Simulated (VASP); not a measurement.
TlS, 8 atoms in the cell. Symmetry: I4/mcm, No. 140, tetragonal system. The conventional cell has a = 7.786 Å, b = 7.786 Å, c = 6.800 Å, α = 90.00°, β = 90.00°, γ = 90.00°. Around Tl (site symmetry -42m) lie 4 S at 2.60 Å. Tl (site symmetry 422) is surrounded by 8 S at 3.33 Å and 2 Tl at 3.40 Å. S (site symmetry m2m) is surrounded by 2 Tl at 2.60 Å. 

* Program: VASP 6.6.1
* Task: single point
* Functional: PBE
* Potentials or basis: VASP PAW PBE potentials, release 64 (Tl_d, S)
* Cutoff: 520 eV
* k mesh: 4 × 4 × 4
* Occupations: gaussian, width 0.1 eV
* Spin: no spin polarisation
* Dipole correction: no
* Further INCAR settings: ALGO = Fast; EDIFF = 1e-06; NBANDS = 48

Potentials or basis: VASP PAW PBE potentials, release 64 (Tl_d, S).

Run with:

```bash
$ cat potpaw_PBE.64/Tl_d/POTCAR potpaw_PBE.64/S/POTCAR > POTCAR
$ mpirun -np 1 vasp_std > vasp.out
```

Hardware: 1 thread of Intel(R) Xeon(R) Platinum 8559C (Emerald Rapids), with other jobs on the host.

Estimate the wall time of this run.

Run time: 100 s on 1 thread of Intel(R) Xeon(R) Platinum 8559C (Emerald Rapids) (shared host), peak memory 0.36 GiB. Counts: scf iterations 14, k points 13.
